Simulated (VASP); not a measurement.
# TlIO3: relaxation of cell and atoms with PBEsol

TlIO3:

```xyz
5
Lattice="4.2497 0.0000 0.0000 0.0000 4.2497 0.0000 0.0000 0.0000 4.2497" Properties=species:S:1:pos:R:3 pbc="T T T"
Tl    0.0000    0.0000    0.0000
I     2.1248    2.1248    2.1248
O     2.1248    0.0000    2.1248
O     2.1248    2.1248    0.0000
O     0.0000    2.1248    2.1248
```

```
Program                : VASP 6.6.1
Task                   : relaxation of cell and atoms
Functional             : PBEsol
Potentials or basis    : VASP PAW PBE potentials, release 64 (Tl_d, I, O)
Cutoff                 : 600 eV
k mesh                 : 4 × 4 × 4
Occupations            : fermi-dirac, width 0.1 eV
Spin                   : no spin polarisation
Target pressure        : 20 GPa
Dipole correction      : no
Further INCAR settings : ALGO = Normal; EDIFF = 1e-07; IBRION = 2; EDIFFG = -0.03; NSW = 80; ISIF = 3
```

```json
{
  "Relaxed volume": "13.14 Å³/atom",
  "Relaxed cell": "a = 4.035 Å, b = 4.035 Å, c = 4.035 Å, α = 90.00°, β = 90.00°, γ = 90.00°",
  "Space group after relaxing (to 0.1 Å)": "Pm-3m (No. 221)",
  "Energy change on relaxing (the run minimises the enthalpy)": "+85.3 meV/atom",
  "Ionic steps": "5",
  "Pressure after relaxing": "20.3 GPa",
  "Band gap on the k mesh": "zero (bands 19 and 20 overlap by 0.58 eV)"
}
```

The path:
```
step  energy change (eV)  largest force (eV/Å)  pressure (GPa)  volume (Å³)
   1              0.0000                0.0000           -4.15        76.75
   2              4.0651                0.0000           88.84        53.81
   3              0.3529                0.0000           18.25        66.31
   4              0.4007                0.0000           19.59        65.91
   5              0.4263                0.0000           20.27        65.70
```

Final structure:
```yaml
crystal:
  lattice:
    - [4.03511, 0.00000, 0.00000]
    - [0.00000, 4.03511, 0.00000]
    - [0.00000, 0.00000, 4.03511]
  atoms:
    - { symbol: Tl, position: [0.00000, 0.00000, 0.00000] }
    - { symbol: I, position: [0.50000, 0.50000, 0.50000] }
    - { symbol: O, position: [0.50000, 0.00000, 0.50000] }
    - { symbol: O, position: [0.50000, 0.50000, 0.00000] }
    - { symbol: O, position: [0.00000, 0.50000, 0.50000] }
```

Levels at points of the mesh, in eV from the Fermi level:
```csv
k point,band 17,band 18,band 19,band 20,band 21,band 22
"(0.00, 0.00, 0.00)",-3.65,-3.65,-3.65,6.55,6.55,6.55
"(0.50, 0.00, 0.00)",-3.49,-2.21,-1.65,2.12,2.46,5.79
"(0.50, 0.50, 0.00)",-2.46,-1.26,0.01,0.85,0.85,4.53
"(0.50, 0.50, 0.50)",-2.52,-2.52,-0.57,-0.57,-0.57,2.05
```

Wall time 110 s on 1 thread of Intel Xeon 8481C, on a shared host, peak memory 0.23 GiB.

Caveat: the k points lie up to 0.39 Å⁻¹ apart in the final cell, too coarse for converged energies and pressures of a metal; the cell is relaxed towards a set pressure, so the run minimises the enthalpy, not the energy; the PAW data sets were made with another functional, which shifts forces and pressure a little; spin-orbit coupling is left out, which moves the levels of the heavy elements.
